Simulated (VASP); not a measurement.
# Lattice of In2Bi across functionals and dispersion corrections

Aim: relax In2Bi at several levels and hold each cell against experiment. The levels: LDA, PBEsol, r2SCAN, r2SCAN + rVV10, AM05, PBEsol + D3(BJ) and r2SCAN + D4. LASPH is on for some levels and off for others; the table marks which. The start is a cell from a database of measured crystal structures.

Main program and level: VASP 6.6.1; LDA; plane waves and PAW (In_d, Bi_d), in the first sound run; inputs show where later runs differ.

Experimental background.

For In2Bi, hexagonal (spherical stoichiometric single crystal, 0.3 mm diameter, 150 K), “Magnetization signature of topological surface states in a non-symmorphic superconductor” (2021, arxiv:2105.11850) gives, by single-crystal X-ray diffraction, Mo K-alpha: lattice constant a (a of primitive hexagonal cell) 5.4728 ± 0.0008 Å [measured at 150 K; strong X-ray absorption in a crystal too large for full data collection]; lattice constant c (c of primitive hexagonal cell) 6.5333 ± 0.0012 Å [measured at 150 K; strong X-ray absorption in a crystal too large for full data collection].

## (1) Starting point

Before any relaxation, the start is as follows. It takes space group P6_3/mmc (No. 194, hexagonal). The conventional cell has a = 5.476 Å, b = 5.476 Å, c = 6.540 Å, α = 90.00°, β = 90.00°, γ = 120.00°. Nearest to In lie 8 In at 3.27 to 3.56 Å and 6 Bi at 3.56 Å. In has 5 Bi at 3.16 to 3.27 Å and 6 In at 3.56 Å nearest. Nearest to Bi lie 11 In at 3.16 to 3.56 Å. Farther neighbours are not listed.

Coordinates:

```
In Bi
1.0
     5.47600    0.00000    0.00000
    -2.73800    4.74236    0.00000
     0.00000    0.00000    6.54000
In Bi
4 2
Direct
  0.00000 0.00000 0.00000
  0.00000 0.00000 0.50000
  0.33333 0.66667 0.75000
  0.66667 0.33333 0.25000
  0.33333 0.66667 0.25000
  0.66667 0.33333 0.75000
```

## (2) Relaxation with LDA

The start need not lie at this functional's minimum. ISIF = 3 frees volume, shape and positions, and EDIFFG sets the threshold on forces and stress at which the search stops. LDA, the lowest rung, knows the local density alone.

Contents of INCAR:

```
SYSTEM = In2Bi
PREC = Accurate
ENCUT = 520
EDIFF = 1E-06
NELM = 100
ISMEAR = -1
SIGMA = 0.05
LREAL = .FALSE.
ALGO = Normal
GGA = CA
NBANDS = 50
LORBIT = 11
LWAVE = .FALSE.
LCHARG = .FALSE.
KPAR = 4
IBRION = 2
NSW = 60
ISIF = 3
EDIFFG = -0.01
```

Contents of POSCAR:

```
In2Bi
1.0
    5.4760000000      0.0000000000      0.0000000000
   -2.7380000000      4.7423551111      0.0000000000
    0.0000000000      0.0000000000      6.5400000000
In Bi
4 2
Direct
    0.0000000000      0.0000000000      0.0000000000
    0.0000000000      0.0000000000      0.5000000000
    0.3333333333      0.6666666667      0.7500000000
    0.6666666667      0.3333333333      0.2500000000
    0.3333333333      0.6666666667      0.2500000000
    0.6666666667      0.3333333333      0.7500000000
```

Contents of KPOINTS:

```
Automatic mesh
0
Gamma
5 5 4
0 0 0
```

Potentials, in the order of the species: In_d and Bi_d (PBE family, release 64).

The run is started by

```bash
$ mpirun -np 4 vasp_std
```

Log:

```text
[banner, memory and clock lines left out]
running    4 mpi-ranks, on    1 nodes
 distrk:  each k-point on    1 cores,    4 groups
 distr:  one band on    1 cores,    1 groups

 POSCAR found type information on POSCAR InBi
 POSCAR found :  2 types and       6 ions
|                                                                             |
|               ----> ADVICE to this user running VASP <----                  |
|                                                                             |
|     You enforced a specific xc type in the INCAR file but a different       |
|     [... a line on the potential file left out ...]
|     I HOPE YOU KNOW WHAT YOU ARE DOING!                                     |
|                                                                             |

 LDA part: xc-table for (Slater(with rela. corr.)+CA(PZ))
 , standard interpolation
 POSCAR, INCAR and KPOINTS ok, starting setup
 FFT: planning ... GRIDC
 FFT: planning ... GRID_SOFT
 FFT: planning ... GRID
 WAVECAR not read
 entering main loop
       N       E                     dE             d eps       ncg     rms          rms(c)
DAV:   1     0.938929804515E+03    0.93893E+03   -0.39549E+04  1500   0.218E+03
DAV:   2     0.104489284035E+03   -0.83444E+03   -0.81989E+03  1500   0.576E+02
DAV:   3    -0.150893030127E+02   -0.11958E+03   -0.11680E+03  1654   0.234E+02
DAV:   4    -0.220328440167E+02   -0.69435E+01   -0.68768E+01  1738   0.595E+01
DAV:   5    -0.223928770145E+02   -0.36003E+00   -0.35982E+00  2408   0.118E+01    0.536E+00
DAV:   6    -0.221353682742E+02    0.25751E+00   -0.68743E-01  1842   0.859E+00    0.189E+00
DAV:   7    -0.220989379081E+02    0.36430E-01   -0.15579E-01  1960   0.342E+00    0.605E-01
DAV:   8    -0.220950096260E+02    0.39283E-02   -0.97823E-03  2002   0.112E+00    0.159E-01
DAV:   9    -0.220948217840E+02    0.18784E-03   -0.16235E-03  1912   0.467E-01    0.454E-02
DAV:  10    -0.220948048300E+02    0.16954E-04   -0.31255E-04  2058   0.151E-01    0.335E-02
DAV:  11    -0.220948044533E+02    0.37674E-06   -0.23348E-05  1852   0.326E-02    0.211E-02
DAV:  12    -0.220948039213E+02    0.53198E-06   -0.81330E-06  1626   0.212E-02
   1 F= -.22094804E+02 E0= -.22082592E+02  d E =-.220948E+02
 curvature:   0.00 expect dE= 0.000E+00 dE for cont linesearch  0.000E+00
 trial: gam= 0.00000 g(F)=  0.896E-46 g(S)=  0.238E+00 ort = 0.000E+00 (trialstep = 0.100E+01)
 search vector abs. value=  0.238E+00
 bond charge predicted
       N       E                     dE             d eps       ncg     rms          rms(c)
DAV:   1    -0.261692027577E+02   -0.40744E+01   -0.10639E+02  1878   0.101E+02    0.122E+01
DAV:   2    -0.228291598468E+02    0.33400E+01   -0.98080E+00  1830   0.364E+01    0.435E+00
DAV:   3    -0.222544855340E+02    0.57467E+00   -0.16318E+00  2020   0.132E+01    0.203E+00
DAV:   4    -0.222191410306E+02    0.35345E-01   -0.13557E-01  1794   0.257E+00    0.580E-01
DAV:   5    -0.222196623691E+02   -0.52134E-03   -0.23638E-02  2026   0.127E+00    0.295E-01
DAV:   6    -0.222200230977E+02   -0.36073E-03   -0.27185E-03  1762   0.556E-01    0.132E-01
DAV:   7    -0.222200490324E+02   -0.25935E-04   -0.34053E-04  2412   0.221E-01    0.479E-02
DAV:   8    -0.222200492032E+02   -0.17076E-06   -0.49715E-05  1826   0.717E-02    0.151E-02
DAV:   9    -0.222200487797E+02    0.42347E-06   -0.31711E-06  1280   0.214E-02
   2 F= -.22220049E+02 E0= -.22212541E+02  d E =-.125245E+00
[...]
3 F= -.22220190E+02 E0= -.22212613E+02  d E =-.125386E+00
[...]
4 F= -.22227616E+02 E0= -.22220533E+02  d E =-.742557E-02
[...]
5 F= -.22227683E+02 E0= -.22220631E+02  d E =-.749301E-02
[...]
6 F= -.22227682E+02 E0= -.22220636E+02  d E =-.749154E-02
 curvature:  -0.63 expect dE=-0.114E-03 dE for cont linesearch -0.922E-07
 ZBRENT: bracketing found
 ZBRENT: accuracy reached
 trial: gam=-0.01160 g(F)=  0.187E-46 g(S)=  0.181E-03 ort =-0.465E-04 (trialstep = 0.102E+01)
 search vector abs. value=  0.184E-03
 bond charge predicted
       N       E                     dE             d eps       ncg     rms          rms(c)
DAV:   1    -0.222311009013E+02   -0.34188E-02   -0.95869E-02  1898   0.337E+00    0.333E-01
DAV:   2    -0.222282818399E+02    0.28191E-02   -0.71979E-03  1828   0.995E-01    0.128E-01
DAV:   3    -0.222277655923E+02    0.51625E-03   -0.18359E-03  2068   0.459E-01    0.506E-02
DAV:   4    -0.222277503394E+02    0.15253E-04   -0.10968E-04  1710   0.821E-02    0.176E-02
DAV:   5    -0.222277471688E+02    0.31706E-05   -0.17008E-05  2100   0.342E-02    0.733E-03
DAV:   6    -0.222277474604E+02   -0.29154E-06   -0.26611E-06  1038   0.152E-02
   7 F= -.22227747E+02 E0= -.22220675E+02  d E =-.655628E-04
 trial-energy change:   -0.000066  1 .order   -0.000078   -0.000184    0.000029
 step:   0.8261(harm=  0.8786)  dis= 0.00000  next Energy=   -22.227750 (dE=-0.684E-04)
 reached required accuracy - stopping structural energy minimisation
```

Wall time 97 s (4 MPI ranks of AMD EPYC 9R45, shared host); peak memory 1.1 GiB; 6.1 min of CPU time.

Lines that name or quote the potential files are left out of all logs, and their timing lines are given in words.

OUTCAR, selected parts (step 2):

```text
ion  position               nearest neighbor table
   1  0.000  0.000  0.000-   2 3.27   2 3.27   4 3.56   5 3.56   6 3.56   3 3.56   3 3.56   5 3.56
                             4 3.56   6 3.56   4 3.56   6 3.56   3 3.56   5 3.56
   2  0.000  0.000  0.500-   1 3.27   1 3.27   4 3.56   5 3.56   6 3.56   3 3.56   3 3.56   5 3.56
                             4 3.56   6 3.56   4 3.56   6 3.56   3 3.56   5 3.56
   3  0.333  0.667  0.750-   6 3.16   6 3.16   6 3.16   5 3.27   5 3.27   1 3.56   2 3.56   2 3.56
                             1 3.56   2 3.56   1 3.56
   4  0.667  0.333  0.250-   5 3.16   5 3.16   5 3.16   6 3.27   6 3.27   1 3.56   2 3.56   1 3.56
                             2 3.56   1 3.56   2 3.56
   5  0.333  0.667  0.250-   4 3.16   4 3.16   4 3.16   3 3.27   3 3.27   1 3.56   2 3.56   2 3.56
                             1 3.56   2 3.56   1 3.56
   6  0.667  0.333  0.750-   3 3.16   3 3.16   3 3.16   4 3.27   4 3.27   1 3.56   2 3.56   1 3.56
                             2 3.56   1 3.56   2 3.56

  LATTYP: Found a hexagonal cell.
 ALAT       =     5.4760000000
 C/A-ratio  =     1.1943024105

 Subroutine GETGRP returns: Found 24 space group operations
 (whereof 12 operations were pure point group operations)

The static configuration has the point symmetry D_3d.
 The point group associated with its full space group is D_6h.

 Found     15 irreducible k-points:

   k-points           NKPTS =     15   k-points in BZ     NKDIM =     15   number of bands    NBANDS=     50

   dimension x,y,z NGX =    42 NGY =   42 NGZ =   50
   dimension x,y,z NGXF=    84 NGYF=   84 NGZF=  100

   ENCUT  =  520.0 eV  38.22 Ry    6.18 a.u.  10.18 10.18 12.16*2*pi/ulx,y,z

   NELECT =      82.0000    total number of electrons

 k-points in reciprocal lattice and weights: Automatic mesh
   0.00000000  0.00000000  0.00000000       0.010
   0.20000000  0.00000000  0.00000000       0.060
   0.40000000  0.00000000  0.00000000       0.060
   0.20000000  0.20000000  0.00000000       0.060
   0.40000000  0.20000000  0.00000000       0.060
   0.00000000  0.00000000  0.25000000       0.020
   0.20000000  0.00000000  0.25000000       0.120
   0.40000000  0.00000000  0.25000000       0.120
   0.20000000  0.20000000  0.25000000       0.120
[...]
0.20000000  0.20000000  0.50000000       0.060
   0.40000000  0.20000000  0.50000000       0.060

 average (electrostatic) potential at core
       1 -93.2961       2 -93.2961       3 -93.2638       4 -93.2638       5-102.8911
       6-102.8911

 E-fermi :   7.6890

 k-point     1 :       0.0000    0.0000    0.0000
  band No.  band energies     occupation
    ...
     39       5.8876      2.00000
     40       5.9089      2.00000
     41       7.2772      1.99947
     42       7.4081      1.99277
     43       7.4081      1.99277
     44       7.8515      0.07472
     45       8.1050      0.00049
     46       9.7394      0.00000
     47       9.7394      0.00000
     48      10.3023      0.00000
    ...

 k-point     2 :       0.2000    0.0000    0.0000
  band No.  band energies     occupation
    ...
     38       5.9671      2.00000
     39       6.3762      2.00000
     40       6.4221      2.00000
     41       6.9780      2.00000
     42       7.0036      2.00000
     43       7.9826      0.00562
     44       8.0731      0.00092
     45       9.4272      0.00000
     46       9.4320      0.00000
     47      10.8458      0.00000
    ...

 k-point     3 :       0.4000    0.0000    0.0000
  band No.  band energies     occupation
    ...
     37       3.6001      2.00000
     38       4.5911      2.00000
     39       5.9175      2.00000
     40       6.0931      2.00000
     41       6.5732      2.00000
     42       8.4713      0.00000
     43       9.0794      0.00000
     44      10.2696      0.00000
     45      10.4753      0.00000
     46      11.5392      0.00000
    ...

  Total       -0.0165444     -0.0165444     -0.0148045      0.0000000     -0.0000000      0.0000000
  in kB       -0.1634404     -0.1634404     -0.1462519      0.0000000     -0.0000000      0.0000000
  external PRESSURE =      -0.1577109 kB  Pullay stress =       0.0000000 kB

  energy-cutoff  :      520.00
  volume of cell :      162.18
      direct lattice vectors                 reciprocal lattice vectors
     5.309913619  0.000000000  0.000000000     0.188326981  0.108730633  0.000000000
    -2.654956810  4.598520086  0.000000000     0.000000000  0.217461266 -0.000000000
    -0.000000000  0.000000000  6.641972262    -0.000000000 -0.000000000  0.150557690

 POSITION                                       TOTAL-FORCE (eV/Angst)
 -----------------------------------------------------------------------------------
      0.00000      0.00000      0.00000        -0.000000     -0.000000      0.000000
     -0.00000      0.00000      3.32099        -0.000000     -0.000000      0.000000
     -0.00000      3.06568      4.98148        -0.000000      0.000000      0.000000
      2.65496      1.53284      1.66049        -0.000000     -0.000000     -0.000000
     -0.00000      3.06568      1.66049        -0.000000      0.000000     -0.000000
      2.65496      1.53284      4.98148         0.000000     -0.000000      0.000000
 -----------------------------------------------------------------------------------
    total drift:                               -0.000000     -0.000000     -0.000000

  FREE ENERGIE OF THE ION-ELECTRON SYSTEM (eV)
  ---------------------------------------------------
  free  energy   TOTEN  =       -22.2277474604 eV

  energy  without entropy=      -22.2136030980  energy(sigma->0) =      -22.22067528

 reached required accuracy - stopping structural energy minimisation

 total charge
# of ion       s       p       d       tot
------------------------------------------
    1        1.061   0.415   9.857  11.333
    2        1.061   0.415   9.857  11.333
    3        0.999   0.535   9.862  11.396
    4        0.999   0.535   9.862  11.396
    5        1.520   1.403   9.924  12.847
    6        1.520   1.403   9.924  12.847
--------------------------------------------------
tot          7.160   4.706  59.286  71.152

[... 3 further parts left out ...]
```

CONTCAR:

```
In2Bi
   1.00000000000000
     5.3099136190131899    0.0000000000000000    0.0000000000000000
    -2.6549568095065950    4.5985200859449522    0.0000000000000000
    -0.0000000000000000    0.0000000000000000    6.6419722621065969
  In              Bi
     4     2
Direct
     0.0000000000000000    0.0000000000000000    0.0000000000000000
     0.0000000000000000    0.0000000000000000    0.5000000000000000
     0.3333333332999970    0.6666666667000030    0.7500000000000000
     0.6666666667000030    0.3333333332999970    0.2500000000000000
     0.3333333332999970    0.6666666667000030    0.2500000000000000
     0.6666666667000030    0.3333333332999970    0.7500000000000000
```

The k-mesh is coarse for a metal. The PAW data sets were made with PBE, though LDA sets exist; this is a small mismatch. The run keeps the 24 symmetry operations of its start, so it cannot find a distortion of lower symmetry.

The steps of the relaxation:

| step | energy less that of the first step (eV) | largest force (eV/Å) | pressure (GPa) | volume (Å³) |
| --- | --- | --- | --- | --- |
| 1 | 0.0000 | 0.0000 | -2.27 | 169.84 |
| 2 | -0.1252 | 0.0000 | 0.60 | 160.09 |
| 3 | -0.1254 | 0.0000 | 0.49 | 160.40 |
| 4 | -0.1328 | 0.0000 | 0.10 | 161.73 |
| 5 | -0.1329 | 0.0000 | 0.08 | 161.86 |
| 6 | -0.1329 | 0.0000 | 0.08 | 161.89 |
| 7 | -0.1329 | 0.0000 | -0.02 | 162.18 |

| conventional cell, symmetrised | before | after | change |
| --- | --- | --- | --- |
| a (Å) | 5.476 | 5.310 | -3.0 % |
| b (Å) | 5.476 | 5.310 | -3.0 % |
| c (Å) | 6.540 | 6.642 | +1.6 % |
| volume (Å³/atom) | 28.31 | 27.03 | -4.5 % |

Final coordinates:

```xyz
6
Lattice="5.3099 0.0000 0.0000 -2.6550 4.5985 0.0000 0.0000 0.0000 6.6420" Properties=species:S:1:pos:R:3 pbc="T T T"
In    0.0000    0.0000    0.0000
In    0.0000    0.0000    3.3210
In    0.0000    3.0657    4.9815
In    2.6550    1.5328    1.6605
Bi    0.0000    3.0657    1.6605
Bi    2.6550    1.5328    4.9815
```

This step gave:

```yaml
electrons: 82
bands: 50
irreducible_k_points: 15
symmetry_operations: 24
free_energy_toten: -22.23 eV
energy_at_zero_smearing: -22.22 eV
fermi_energy: 7.689 eV
pressure: -0.01577 GPa
metallic: yes
scf_cycles_over_all_ionic_steps: 51
```

It ends with forces that vanish by symmetry and a pressure of -0.02 GPa. The volume lies -4.5 % from that of the database's start, which holds the thermal and zero-point expansion of its experiment. LDA is known to overbind. The conventional cell has a = 5.310 and c = 6.642 Å.

(Part 1 of 3 ends here.)

[Lines on the potential files, build, host, timing and source positions are cut from VASP's logs without a mark.]

[Logs are printed without paths, hosts, clocks, repeated set-up lines and the standing remarks that a program may print on its own settings, such as how far it seeks lower states.]

[Hosts, paths, dates, database ids (printed as entryN), source tags and the programs' standing remarks are cut or masked in the printed files.]

[A measured line is paired with the nearest computed mode of its activity, which favours agreement.]

[In band tables of VASP the shares of atoms and orbitals are scaled to a sum of 1 inside the atoms' spheres.]
